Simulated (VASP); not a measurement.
# Adsorption of COS on the (0 0 1) face of PtSe2, part 2 of 6

Aim: how strongly COS binds to the (0 0 1) face of PtSe2, and how it shifts the vacuum level. The molecule starts over a hollow site, flat. The start is a cell from a database of measured crystal structures.

VASP 6.6.1, plane waves and PAW; the level of theory is named at each step.

So far. Step 2 (Surface relaxation): The run ended after 9 ionic steps, 0.145 eV below its first step, once the forces on the free atoms met EDIFFG = -0.03.

The database entry behind the starting cell has ideal inner coordinates that were not refined, so it need not match the best structure at ambient conditions.

## (3) Vacuum level and density of states

Level of this step: PBE; plane waves and PAW (Se, Pt) (VASP).

A static run writes the electrostatic potential without exchange and correlation (LVHAR), which is flat in the vacuum and gives the level to count from. The dipole correction cancels the field that unlike faces would set up across the vacuum.

INCAR

```
SYSTEM = PtSe2
PREC = Normal
ENCUT = 400
EDIFF = 1E-06
NELM = 120
ISMEAR = 0
SIGMA = 0.05
LREAL = Auto
ALGO = Fast
GGA = PE
NBANDS = 72
LASPH = .TRUE.
LORBIT = 11
LWAVE = .FALSE.
LCHARG = .TRUE.
IDIPOL = 3
LDIPOL = .TRUE.
DIPOL = 0.5 0.5 0.439
LVHAR = .TRUE.
LVACPOTAV = .TRUE.
LELF = .TRUE.
NEDOS = 1500
```

POSCAR

```
PtSe2
1.0
    7.4480012092      0.0000000000      0.0000000000
   -3.7240006046      6.4501582546      0.0000000000
    0.0000000000      0.0000000000     20.5310000000
Se Pt
8 4
Direct
    0.3333333300      0.1666666700      0.3750426200
    0.3333333300      0.6666666700      0.3750426200
    0.8333333300      0.1666666700      0.3750426200
    0.8333333300      0.6666666700      0.3750426200
    0.1666666700      0.3333333300      0.5036682994
    0.1666666700      0.8333333300      0.5036682994
    0.6666666700      0.3333333300      0.5036682994
    0.6666666700      0.8333333300      0.5036682994
    0.0000000000      0.0000000000      0.4394031820
    0.0000000000      0.5000000000      0.4394031820
    0.5000000000      0.0000000000      0.4394031820
    0.5000000000      0.5000000000      0.4394031820
```

KPOINTS

```
Automatic mesh
0
Gamma
3 3 1
0 0 0
```

Potentials, in the order of the species: Se and Pt (PBE family, release 64).

Command:

```console
mpirun -np 4 vasp_std
```

Output:

```text
[banner, memory and clock lines left out]
running    4 mpi-ranks, on    1 nodes
 distrk:  each k-point on    4 cores,    1 groups
 distr:  one band on    1 cores,    4 groups

 POSCAR found type information on POSCAR SePt
 POSCAR found :  2 types and      12 ions
 LDA part: xc-table for (Slater+PW92), standard interpolation
 POSCAR, INCAR and KPOINTS ok, starting setup
 FFT: planning ... GRIDC
 FFT: planning ... GRID_SOFT
 FFT: planning ... GRID
 WAVECAR not read
 entering main loop
       N       E                     dE             d eps       ncg     rms          rms(c)
DAV:   1     0.603279469938E+03    0.60328E+03   -0.25323E+04   432   0.742E+02
DAV:   2     0.190483365437E+02   -0.58423E+03   -0.54133E+03   664   0.162E+02
DAV:   3    -0.588430893768E+02   -0.77891E+02   -0.76651E+02   528   0.648E+01
DAV:   4    -0.605457684500E+02   -0.17027E+01   -0.16978E+01   536   0.110E+01
DAV:   5    -0.605808925951E+02   -0.35124E-01   -0.35118E-01   544   0.155E+00    0.243E+01
RMM:   6    -0.580121851435E+02    0.25687E+01   -0.16459E+01   467   0.108E+01    0.132E+01
RMM:   7    -0.573210489089E+02    0.69114E+00   -0.24338E+00   433   0.464E+00    0.629E+00
RMM:   8    -0.571755422044E+02    0.14551E+00   -0.24190E-01   498   0.166E+00    0.919E-01
RMM:   9    -0.571710521968E+02    0.44900E-02   -0.76057E-02   531   0.797E-01    0.363E-01
RMM:  10    -0.571712433600E+02   -0.19116E-03   -0.69605E-03   550   0.265E-01    0.273E-01
RMM:  11    -0.571717087893E+02   -0.46543E-03   -0.19108E-03   536   0.123E-01    0.152E-01
RMM:  12    -0.571715828308E+02    0.12596E-03   -0.53718E-04   552   0.653E-02    0.861E-02
RMM:  13    -0.571715453814E+02    0.37449E-04   -0.23988E-04   535   0.462E-02    0.353E-02
RMM:  14    -0.571717271405E+02   -0.18176E-03   -0.11055E-04   539   0.246E-02    0.207E-02
RMM:  15    -0.571718121375E+02   -0.84997E-04   -0.30044E-05   559   0.126E-02    0.237E-02
RMM:  16    -0.571720052711E+02   -0.19313E-03   -0.31020E-05   559   0.127E-02    0.827E-03
RMM:  17    -0.571720276238E+02   -0.22353E-04   -0.45460E-06   475   0.484E-03    0.596E-03
RMM:  18    -0.571720726677E+02   -0.45044E-04   -0.41323E-06   453   0.452E-03    0.675E-03
RMM:  19    -0.571720768544E+02   -0.41867E-05   -0.58357E-07   413   0.163E-03    0.334E-03
RMM:  20    -0.571720835775E+02   -0.67231E-05   -0.26492E-07   370   0.107E-03    0.327E-03
RMM:  21    -0.571720843917E+02   -0.81412E-06   -0.12008E-07   300   0.730E-04
|                                                                             |
|           W    W    AA    RRRRR   N    N  II  N    N   GGGG   !!!           |
|           W    W   A  A   R    R  NN   N  II  NN   N  G    G  !!!           |
|           W    W  A    A  R    R  N N  N  II  N N  N  G       !!!           |
|           W WW W  AAAAAA  RRRRR   N  N N  II  N  N N  G  GGG   !            |
|           WW  WW  A    A  R   R   N   NN  II  N   NN  G    G                |
|           W    W  A    A  R    R  N    N  II  N    N   GGGG   !!!           |
|                                                                             |
|     Did not find any points to average over, which means that no vacuum     |
|     field-free region was found. Please increase the size of  your cell     |
|     in the dimension of the dipole correction to obtain accurate            |
|     workfunction values.                                                    |
|                                                                             |

   1 F= -.57172084E+02 E0= -.57172084E+02  d E =-.481855E-11
```

Run time: 19 s. Hardware: 4 MPI ranks of Intel Xeon 6975P-C (Granite Rapids), shared host; peak memory 0.86 GiB; 67 s of CPU time.

Parts of OUTCAR (step 3):

```text
 Subroutine GETGRP returns: Found  6 space group operations
 (whereof  6 operations were pure point group operations)

The static configuration has the point symmetry C_3v.

 Found      3 irreducible k-points:

   k-points           NKPTS =      3   k-points in BZ     NKDIM =      3   number of bands    NBANDS=     72

   NELECT =      88.0000    total number of electrons

 dipolmoment           0.000000      0.000000      0.000041 electrons x Angstroem

 E-fermi :  -2.7213

 k-point     1 :       0.0000    0.0000    0.0000
  band No.  band energies     occupation
    ...
     40      -4.3683      2.00000
     41      -4.2132      2.00000
     42      -3.5751      2.00000
     43      -2.9504      2.00000
     44      -2.9504      2.00000
     45      -0.5639      0.00000
     46      -0.5639      0.00000
     47      -0.5639      0.00000
     48      -0.2599      0.00000
     49      -0.2599      0.00000
    ...

 k-point     2 :       0.3333    0.0000    0.0000
  band No.  band energies     occupation
    ...
     40      -3.5834      2.00000
     41      -3.5329      2.00000
     42      -3.1980      2.00000
     43      -3.1346      2.00000
     44      -3.0202      2.00000
     45      -1.3174      0.00000
     46      -1.1765      0.00000
     47      -1.1764      0.00000
     48      -1.1730      0.00000
     49      -0.6838      0.00000
    ...

  Total        1.9209342      1.9209342     -0.0699713      0.0000000     -0.0000000      0.0000000
  in kB        3.1203467      3.1203467     -0.1136606      0.0000000     -0.0000000      0.0000000
  external PRESSURE =       2.0423443 kB  Pullay stress =       0.0000000 kB

 POSITION                                       TOTAL-FORCE (eV/Angst)
 -----------------------------------------------------------------------------------
      1.86200      1.07503      7.70000        -0.000000      0.000000     -0.006687
     -0.00000      4.30011      7.70000         0.000000      0.000000     -0.006687
      5.58600      1.07503      7.70000         0.000000      0.000000     -0.006687
      3.72400      4.30011      7.70000         0.000000      0.000000     -0.006687
      0.00000      2.15005     10.34081        -0.000000     -0.000000      0.003904
     -1.86200      5.37513     10.34081         0.000000      0.000000      0.003904
      3.72400      2.15005     10.34081         0.000000     -0.000000      0.003904
      1.86200      5.37513     10.34081        -0.000000     -0.000000      0.003904
      0.00000      0.00000      9.02139        -0.000000     -0.000000      0.002783
     -1.86200      3.22508      9.02139        -0.000000     -0.000000      0.002783
      3.72400      0.00000      9.02139        -0.000000     -0.000000      0.002783
      1.86200      3.22508      9.02139        -0.000000     -0.000000      0.002783
 -----------------------------------------------------------------------------------
    total drift:                                0.000001      0.000001      0.213790

  FREE ENERGIE OF THE ION-ELECTRON SYSTEM (eV)
  ---------------------------------------------------
  free  energy   TOTEN  =       -57.1720843917 eV

  energy  without entropy=      -57.1720843916  energy(sigma->0) =      -57.17208439

 vacuum level on the upper side and lower side of the slab         2.740         2.740

 total charge
# of ion       s       p       d       tot
------------------------------------------
    1        1.477   2.246   0.055   3.778
    2        1.477   2.246   0.055   3.778
    3        1.477   2.246   0.055   3.778
    4        1.477   2.246   0.055   3.778
    5        1.477   2.246   0.056   3.778
    6        1.477   2.246   0.056   3.778
    7        1.477   2.246   0.056   3.778
    8        1.477   2.246   0.056   3.778
    9        0.673   0.689   7.990   9.352
   10        0.673   0.689   7.990   9.352
   11        0.673   0.689   7.990   9.352
   12        0.673   0.689   7.990   9.352
--------------------------------------------------
tot         14.507  20.724  32.402  67.632

[... 5 parts as in an earlier step ...]

[... 3 further parts left out ...]
```

Numbers from this step:

| Item | Value |
| --- | --- |
| electronic cycles | 21 |
| Fermi energy | -2.721 eV |
| dipole moment | 0, 0, 4.10e-5 e·Å |
| vacuum levels | 2.74, 2.74 eV |
| ionisation potentials of the upper and lower face | 5.690, 5.690 eV |
| electron affinities of the upper and lower face | 4.057, 4.057 eV |

The density of states has structure finer than the step of the table below, so its rows give means over 1 eV, whole bins alone (the curve runs from -12.0 to 9.47 eV). Peaks (eV: height): total -4.8: 44.5, 1.7: 51.2, 7.1: 41.3, 7.7: 45.0; Se s -3.4: 0.931, 1.7: 1.02, 6.2: 0.842, 7.1: 1.09; Se p -1.4: 12.8, -0.6: 13.1, -0.1: 13.3, 1.7: 15.9; Se d 5.5: 1.93, 7.1: 1.98, 7.7: 1.77, 8.2: 2.27; Pt s -5.6: 3.25, -1.9: 2.21, 5.5: 5.99, 6.3: 3.37.

Means over bins of 0.083 eV. Density of states against energy, zero at the valence-band top; means over each step; values in states/eV/cell:

| energy (eV) | total | Se s | Se p | Se d | Pt s | Pt p | Pt d |
| --- | --- | --- | --- | --- | --- | --- | --- |
| -7 | 0 | 0 | 0 | 0 | 0 | 0 | 0 |
| -6 | 3.15 | 0.0485 | 0.818 | 0.0200 | 0.589 | 0.0134 | 0.609 |
| -5 | 16.2 | 0.219 | 3.69 | 0.128 | 0.570 | 0.254 | 7.54 |
| -4 | 11.5 | 0.218 | 2.56 | 0.0798 | 0.354 | 0.349 | 5.00 |
| -3 | 8.52 | 0.119 | 1.28 | 0.0672 | 0.106 | 0.172 | 5.28 |
| -2 | 12.9 | 0.190 | 1.89 | 0.0834 | 0.579 | 0.355 | 7.65 |
| -1 | 13.4 | 0.109 | 4.61 | 0.0444 | 0.0456 | 0.908 | 4.23 |
| 0 | 5.99 | 0.00581 | 2.94 | 0.0143 | 8.2e-4 | 0.337 | 0.876 |
| 1 | 0.00354 | 1.5e-4 | 9.6e-4 | 5.2e-5 | 0 | 7.6e-5 | 0.00116 |
| 2 | 12.3 | 0.313 | 3.96 | 0.165 | 0.0188 | 0.0689 | 4.09 |
| 3 | 3.62 | 3.6e-4 | 1.59 | 0.0521 | 5.2e-5 | 0.00709 | 1.09 |
| 4 | 0.0975 | 0.0129 | 5.2e-4 | 6.1e-5 | 0.00938 | 0 | 7.9e-4 |
| 5 | 4.52 | 0.165 | 0.348 | 0.243 | 0.707 | 0.110 | 0.0968 |
| 6 | 12.1 | 0.272 | 1.02 | 0.568 | 1.23 | 0.439 | 0.192 |
| 7 | 10.3 | 0.247 | 0.493 | 0.359 | 0.250 | 0.330 | 0.142 |
| 8 | 12.8 | 0.184 | 0.556 | 0.735 | 0.0447 | 0.848 | 0.189 |

Zero at the Fermi level. The planar average of the electrostatic potential by height:

```
height (Å)  planar average of the electrostatic potential (eV)
       0.0                                                5.46
       0.5                                                5.46
       1.0                                                5.46
       1.5                                                5.46
       2.0                                                5.46
       2.5                                                5.46
       3.0                                                5.46
       3.5                                                5.46
       4.0                                                5.46
       4.5                                                5.46
       5.0                                                5.44
       5.5                                                5.39
       6.0                                                5.15
       6.5                                                4.16
       7.0                                              -0.383
       7.5                                               -6.63
       8.0                                               -7.91
       8.5                                               -8.71
       9.0                                               -11.1
       9.5                                               -8.92
      10.0                                               -8.02
      10.5                                               -6.78
      11.0                                               -1.12
      11.5                                                4.01
      12.0                                                5.12
      12.5                                                5.38
      13.0                                                5.44
      13.5                                                5.46
      14.0                                                5.46
      14.5                                                5.46
      15.0                                                5.46
      15.5                                                5.46
      16.0                                                5.46
      16.5                                                5.46
      17.0                                                5.46
      17.5                                                5.46
      18.0                                                5.46
      18.5                                                5.46
      19.0                                                5.46
      19.5                                                5.46
      20.0                                                5.46
```

Density of states in the PAW spheres, an atom over height of the layer and energy from the Fermi level.

Ten even steps from '_' (0.00 states/eV) to '@' (3.70 states/eV), each cell a mean:
```
______
______
::..::
..--..
..::..
..::..
__..__
..@@..
__--__
__--__
__++__
..**..
__::__
..==..
::@@::
__::__
__..__
______
______
______
______
______
```
Columns: height of the layer (Å) from 7.7 to 10.3; rows upwards: energy from the Fermi level (eV) from -7.9 to 0.5.

ELF in the ca plane at fractional y = 0.000, with atoms of Pt within 0.2 Å of it. It is the smooth field of the valence electrons, not physical close to the nuclei.

Ten even steps from '0' (0.00) to '9' (0.73), each cell a mean:
```
00000000000000000001344000443100000000000000
00000000000000000012344323443210000000000000
00000000000000001245665444566542100000000000
00000000000000013678886333688875310010000000
00000000000000125799986323689997521000000000
00000000001220024789986323689987420002000000
00000000000000012467775434577764210000000000
00000000000000000123444444444321000000000000
00000000000001000001344101443100000000000000
00000000000000000001354010453100000000000000
00000000000000000001344000443100000000000000
00000000000000000012344323443210000000000000
00000000000000001245665444566542100000000000
00000000000000013678886333688875310010000000
00000000000000125799986323689997521000000000
00000000001220024789986323689987420002000000
00000000000000012467775434577764210000000000
00000000000000000123444444444321000000000000
00000000000001000001344101443100000000000000
00000000000000000001354010453100000000000000
```
Columns run along c (16.0 Å, from fractional 0.02 to 0.80 of the cell), rows up along a (7.4 Å). Atoms in or near the plane, at fractional coordinates: Pt at (0.44, 0.00), Pt at (0.44, 0.50).

Electrostatic potential energy in the ca plane at fractional y = 0.000, with atoms of Pt within 0.2 Å of it. With pseudopotentials it is smooth inside the atoms' cores, unlike the true potential.

Ten even steps from '0' (-40 eV) to '9' (3 eV), each cell a mean:
```
99999999999999999830000699999999999999999999
99999999999999999861003799999999999999999999
99999999999999999887668899999999999999999999
99999999999999998888888888999999999999999999
99999999999999988889998888999999999999999999
99999999999999988888998888999999999999999999
99999999999999998888888889999999999999999999
99999999999999999874236899999999999999999999
99999999999999999840001799999999999999999999
99999999999999999820000589999999999999999999
99999999999999999830000699999999999999999999
99999999999999999861003799999999999999999999
99999999999999999887668899999999999999999999
99999999999999998888888888999999999999999999
99999999999999988889998888999999999999999999
99999999999999988888998888999999999999999999
99999999999999998888888889999999999999999999
99999999999999999874236899999999999999999999
99999999999999999840001799999999999999999999
99999999999999999820000589999999999999999999
```
Columns run along c (16.0 Å, from fractional 0.08 to 0.86 of the cell; values clipped at the 3rd and 97th percentile), rows up along a (7.4 Å). Atoms in or near the plane, at fractional coordinates: Pt at (0.44, 0.00), Pt at (0.44, 0.50).

Valence density in the ca plane at fractional y = 0.000, with atoms of Pt within 0.2 Å of it. It is the smooth field of the valence electrons, not physical close to the nuclei.

Ten steps, logarithmic in the rise over the least value, from '0' (0.0 e/Å³) to '9' (3.4 e/Å³), each cell a mean:
```
00000000000000113579998642100000000000000000
00000000000000123467887542110000000000000000
00000000000001234456665543210000000000000000
00000000000001234554444544321000000000000000
00000000000001345544344554321000000000000000
00000000000001344544444554321000000000000000
00000000000001234455555544311000000000000000
00000000000000123457776543210000000000000000
00000000000000123578997642100000000000000000
00000000000000113579998642100000000000000000
00000000000000113579998642100000000000000000
00000000000000123467887542110000000000000000
00000000000001234456665543210000000000000000
00000000000001234554444544321000000000000000
00000000000001345544344554321000000000000000
00000000000001344544444554321000000000000000
00000000000001234455555544311000000000000000
00000000000000123457776543210000000000000000
00000000000000123578997642100000000000000000
00000000000000113579998642100000000000000000
```
Columns run along c (16.0 Å, from fractional 0.08 to 0.86 of the cell), rows up along a (7.4 Å). Atoms in or near the plane, at fractional coordinates: Pt at (0.44, 0.00), Pt at (0.44, 0.50).

The map of layer states is cut here 0.5 eV above the Fermi level, so it leaves out the states above that.

The vacuum level lies 5.69 eV above the highest filled level at the upper face; both faces agree, as the slab has next to no dipole.

The program found no field-free point at its default tolerance, but its printed level agrees with the flat part of the planar average.

[end of part 2 of 6]

[Lines on the potential files, build, host, timing and source positions are cut from VASP's logs without a mark.]

[Logs are printed without paths, hosts, clocks, repeated set-up lines and the standing remarks that a program may print on its own settings, such as how far it seeks lower states.]

[Hosts, paths, dates, database ids (printed as entryN), source tags and the programs' standing remarks are cut or masked in the printed files.]

[Runs that stopped without an error message from VASP are left out.]

[In band tables of VASP the shares of atoms and orbitals are scaled to a sum of 1 inside the atoms' spheres.]
